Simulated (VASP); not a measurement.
# KTiO2F (P4/mmm) in VASP: notebook

The runs below take KTiO2F through single point, with PBEsol, PBEsol+U.

All numbers are computed with VASP 6.6.1; they aren't measurements. Logs are shortened: lines on timing, memory, paths and dates and some standing lists are left out, and cuts for length are marked.

**1. The cell of the first run**

The structure is tetragonal, space group P4/mmm (No. 123). The conventional cell has a = 3.876 Å, b = 3.876 Å, c = 4.185 Å, α = 90.00°, β = 90.00°, γ = 90.00°. Within 3.6 Å of K (site symmetry 4/mmm) lie 4 F at 2.74 Å and 8 O at 2.85 Å and 8 Ti at 3.45 Å. Ti (site symmetry 4/mmm) has 4 O at 1.94 Å and 2 F at 2.09 Å within 2.6 Å. O (site symmetry mmm) has 2 Ti at 1.94 Å within 2.6 Å. F (site symmetry 4/mmm) has 2 Ti at 2.09 Å and 4 K at 2.74 Å and 8 O at 2.85 Å within 2.9 Å.

**2. Single point, PBEsol**

Contents of INCAR:

```
  ALGO = Normal
  EDIFF = 1E-6
  ENCUT = 600
  GGA = PS
  GGA_COMPAT = F
  ISIF = 2
  ISMEAR = 1
  LASPH = T
  LCHARG = T
  LELF = T
  LREAL = F
  LVHAR = T
  LWAVE = F
  NBANDS = 28
  NELM = 120
  PREC = Accurate
  SIGMA = 0.05
```

Contents of KPOINTS:

```
k-points
0
Gamma
  6 6 6
```

Contents of POSCAR:

```
KTiO2F
1.0
    3.8755100000      0.0000000000      0.0000000000
    0.0000000000      3.8755100000      0.0000000000
    0.0000000000      0.0000000000      4.1848000000
K Ti O F
1 1 2 1
Direct
    0.0000000000      0.0000000000      0.0000000000
    0.5000000000      0.5000000000      0.5000000000
    0.5000000000      0.0000000000      0.5000000000
    0.0000000000      0.5000000000      0.5000000000
    0.5000000000      0.5000000000      0.0000000000
```

Potentials or basis: VASP PAW PBE potentials, release 64 (K_sv, Ti_sv, O, F).

Command:

```
cat potpaw_PBE.64/K_sv/POTCAR potpaw_PBE.64/Ti_sv/POTCAR potpaw_PBE.64/O/POTCAR potpaw_PBE.64/F/POTCAR > POTCAR
mpirun -np 1 vasp_std > vasp.out
```

OUTCAR:

```text
EDIFF = 1E-6
   ENCUT = 600
   GGA = PS
   ISIF = 2
   ISMEAR = 1
   LASPH = T
   LREAL = F
   NELM = 120
   PREC = Accurate

 ion  position               nearest neighbor table
   1  0.000  0.000  0.000-   5 2.74   5 2.74   5 2.74   5 2.74   4 2.85   4 2.85   4 2.85   4 2.85
                             3 2.85   3 2.85   3 2.85   3 2.85
   2  0.500  0.500  0.500-   3 1.94   4 1.94   3 1.94   4 1.94   5 2.09   5 2.09
   3  0.500  0.000  0.500-   2 1.94   2 1.94   1 2.85   1 2.85   1 2.85   1 2.85
   4  0.000  0.500  0.500-   2 1.94   2 1.94   1 2.85   1 2.85   1 2.85   1 2.85
   5  0.500  0.500  0.000-   2 2.09   2 2.09   1 2.74   1 2.74   1 2.74   1 2.74

  LATTYP: Found a simple tetragonal cell.
 ALAT       =     3.8755100000
 C/A-ratio  =     1.0798062707

  Lattice vectors:

 A1 = (   3.8755100000,   0.0000000000,   0.0000000000)
 A2 = (   0.0000000000,   3.8755100000,   0.0000000000)
 A3 = (   0.0000000000,   0.0000000000,   4.1848000000)

Analysis of symmetry for initial positions (statically):
=====================================================================
 Subroutine PRICEL returns:
 Original cell was already a primitive cell.

 Routine SETGRP: Setting up the symmetry group for a
 simple tetragonal supercell.

 Subroutine GETGRP returns: Found 16 space group operations
 (whereof 16 operations were pure point group operations)
 out of a pool of 16 trial point group operations.

The static configuration has the point symmetry D_4h.

Analysis of symmetry for dynamics (positions and initial velocities):
=====================================================================
 Subroutine PRICEL returns:
 Original cell was already a primitive cell.

 Routine SETGRP: Setting up the symmetry group for a
 simple tetragonal supercell.

 Subroutine GETGRP returns: Found 16 space group operations
 (whereof 16 operations were pure point group operations)
 out of a pool of 16 trial point group operations.

The dynamic configuration has the point symmetry D_4h.

 Subroutine INISYM returns: Found 16 space group operations
 (whereof 16 operations are pure point group operations),
 and found     1 'primitive' translations

----------------------------------------------------------------------------------------

                                     Primitive cell

  volume of cell :      62.8539

  direct lattice vectors                    reciprocal lattice vectors
[... 90 lines left out ...]
   LASPH  =      T    aspherical Exc in radial PAW
   ENCUT  =  600.0 eV  44.10 Ry    6.64 a.u.   7.74  7.74  8.36*2*pi/ulx,y,z
   NELM   =    120;   NELMIN=  2; NELMDL= -5     # of ELM steps
   EDIFF  = 0.1E-05   stopping-criterion for ELM
   LREAL  =      F    real-space projection
   EDIFFG = 0.1E-04   stopping-criterion for IOM
   NSW    =      0    number of steps for IOM
   IBRION =     -1    ionic relax: 0-MD 1-quasi-New 2-CG
   NFREE  =      0    steps in history (QN), initial steepest desc. (CG)
   ISIF   =      2    stress and relaxation
   ISYM   =      2    0-nonsym 1-usesym 2-fastsym
   POTIM  = 0.5000    time-step for ionic-motion
   TEBEG  =    0.0;   TEEND  =   0.0 temperature during run
   PSTRESS=    0.0 pullay stress
   NELECT =      40.0000    total number of electrons
   NUPDOWN=      -1.0000    fix difference up-down
   EMIN   =  10.00;   EMAX   =-10.00  energy-range for DOS
   EFERMI =   0.00;   METHOD = LEGACY
   ISMEAR =     1;   SIGMA  =   0.05  broadening in eV -4-tet -1-fermi 0-gaus
   EFERMI_NEDOS =   21; number of points for ismear=-14 and -15
   IALGO  =     38    algorithm
   IMIX   =      4    mixing-type and parameters
     AMIX     =   0.40;   BMIX     =  1.00
     AMIX_MAG =   1.60;   BMIX_MAG =  1.00
  volume/ion in A,a.u.               =      12.57        84.83
  Fermi-wavevector in a.u.,A,eV,Ry     =   1.408156  2.661028 26.979027  1.982903
  Thomas-Fermi vector in A             =   2.530342
   LORBIT       =      0    0 simple, 1 ext, 2 COOP (PROOUT), +10 PAW based schemes
   GGA     = PS    functional components
   LHFCALC =     F    Hartree Fock is set to
   AEXX    =    0.0000 exact exchange contribution
   IVDW    =     0    specifies the selected vdW correction
   LEPSILON=     F    determine dielectric tensor
   LRPA    =     F    only Hartree local field effects (RPA)
 non-spin polarized calculation
 Methfessel and Paxton  Order N= 1 SIGMA  =   0.05
  energy-cutoff  :      600.00
  volume of cell :       62.85
 maximum number of plane-waves:      2129
 NGX is ok and might be reduce to    32
   NGX = 15   NGY = 15   NGZ = 17

 number of electron      39.9999996 magnetization

 Free energy of the ion-electron system (eV)
  ---------------------------------------------------
  ext. energy  EPLUGINS =         0.00000000
  ---------------------------------------------------
  free energy    TOTEN  =       -36.10004667 eV

  energy without entropy =      -36.10013516  energy(sigma->0) =      -36.10007616

 E-fermi :   3.0270     XC(G=0): -10.7675

 val. band max:        2.9949266865   @ k =   0.5000   0.5000   0.5000
 cond. band min:       3.8742388875   @ k =   0.0000   0.0000   0.0000
 fundamental gap:      0.8793122010
 Fermi energy:         3.0269900486

 k-point     1 :       0.0000    0.0000    0.0000
  band No.  band energies     occupation
      1     -54.3965      2.00000
      2     -30.9279      2.00000
      3     -30.6158      2.00000
      4     -30.6158      2.00000
      5     -25.1572      2.00000
      6     -20.8210      2.00000
[... 733 lines left out ...]
     27      12.0683      0.00000
     28      13.0860      0.00000

 [... further k-points ...]
[... 5 lines left out ...]
  --------------------------------------------------------------------------------------
  -------------------------------------------------------------------------------------
  Total       -1.9102836     -1.9102836     -1.6844495      0.0000000     -0.0000000      0.0000000
  in kB      -48.6940609    -48.6940609    -42.9374407      0.0000000     -0.0000000      0.0000000
  external PRESSURE =     -46.7751875 kB  Pullay stress =       0.0000000 kB

 VOLUME and BASIS-vectors are now :
 -----------------------------------------------------------------------------
  energy-cutoff  :      600.00
  volume of cell :       62.85
      direct lattice vectors                 reciprocal lattice vectors
     3.875510000  0.000000000  0.000000000     0.258030556  0.000000000  0.000000000
     0.000000000  3.875510000  0.000000000     0.000000000  0.258030556  0.000000000
     0.000000000  0.000000000  4.184800000     0.000000000  0.000000000  0.238960046

 POSITION                                       TOTAL-FORCE (eV/Angst)
 -----------------------------------------------------------------------------------
      0.00000      0.00000      0.00000         0.000000      0.000000      0.000000
      1.93775      1.93775      2.09240         0.000000      0.000000      0.000000
      1.93775      0.00000      2.09240         0.000000      0.000000      0.000000
      0.00000      1.93775      2.09240         0.000000      0.000000      0.000000
      1.93775      1.93775      0.00000         0.000000      0.000000      0.000000
 -----------------------------------------------------------------------------------
    total drift:                                0.000000     -0.000000     -0.000000

  FREE ENERGIE OF THE ION-ELECTRON SYSTEM (eV)
  ---------------------------------------------------
  free  energy   TOTEN  =       -36.1000466651 eV

  energy  without entropy=      -36.1001351611  energy(sigma->0) =      -36.10007616
```

Wall time 45 s (1 thread of Intel Xeon Platinum 8488C (Sapphire Rapids), shared host); peak memory 0.24 GiB.

Results:

- Free energy: -36.1000 eV
- Pressure: -4.7 GPa
- Band gap on the k mesh: 0.88 eV (least direct gap 1.65 eV)

Caveat: the cell stands under tension; the PAW data sets were made with another functional, which shifts forces and pressure a little. A k mesh can miss the band edges.

**3. Single point, PBEsol+U**

Contents of INCAR:

```
SYSTEM = KTiO2F
PREC = Accurate
ENCUT = 600
EDIFF = 1E-6
ISMEAR = 1
SIGMA = 0.05
LREAL = .FALSE.
LASPH = .TRUE.
NELM = 200
ALGO = Normal
ISIF = 2
LWAVE = .FALSE.
LCHARG = .FALSE.
LMAXMIX = 4
LDAU = .TRUE.
LDAUTYPE = 2
LDAUL = -1 2 -1 -1
LDAUU = 0 2 0 0
LDAUJ = 0 0 0 0
LDAUPRINT = 1
GGA = PS
NBANDS = 28
GGA_COMPAT = .FALSE.
```

Contents of KPOINTS:

```
regular mesh
0
G
  6 6 6
  0 0 0
```

POSCAR is that of step 2.

Potentials or basis: VASP PAW PBE potentials, release 64 (K_sv, Ti_sv, O, F).

Command:

```
cat potpaw_PBE.64/K_sv/POTCAR potpaw_PBE.64/Ti_sv/POTCAR potpaw_PBE.64/O/POTCAR potpaw_PBE.64/F/POTCAR > POTCAR
mpirun -np 1 vasp_std > vasp.out
```

Wall time 63 s (1 thread of Intel Xeon Platinum 8488C (Sapphire Rapids), shared host); peak memory 0.24 GiB.

The run converged. Its results:

* Free energy: -34.7302 eV
* Pressure: -3.1 GPa
* Band gap on the k mesh: 1.10 eV (least direct gap 1.90 eV)

Stress tensor (GPa, compression positive):
```
-2.98  0.00  0.00
 0.00 -2.98  0.00
 0.00  0.00 -3.42
```

Levels at points of the mesh, in eV from the valence-band top:
```
           k point  band 17  band 18  band 19  band 20  band 21  band 22  band 23  band 24
(0.00, 0.00, 0.00)    -1.92    -1.46    -0.80    -0.80     1.10     1.10     1.36     2.14
(0.50, 0.00, 0.00)    -2.55    -2.04    -2.04    -1.96     1.19     2.39     3.08     3.29
(0.50, 0.50, 0.00)    -4.60    -3.14    -3.14    -0.03     2.80     3.09     3.09     3.83
(0.00, 0.00, 0.50)    -2.89    -1.84    -0.89    -0.89     1.41     1.78     1.78     3.46
(0.50, 0.00, 0.50)    -2.27    -2.19    -1.98    -1.71     1.79     3.21     3.29     3.79
(0.50, 0.50, 0.50)    -4.07    -2.14    -2.14     0.00     3.27     3.27     3.92     4.98
```

Eigenvalues of the final occupation matrices:
```tsv
site	spin	trace	eigenvalues
site 2 d	1	0.83	0.11 0.11 0.15 0.17 0.29
site 2 d	2	0.83	0.11 0.11 0.15 0.17 0.29
```

Caveat: the cell stands under tension; the PAW data sets were made with another functional, which shifts forces and pressure a little. A k mesh can miss the band edges.
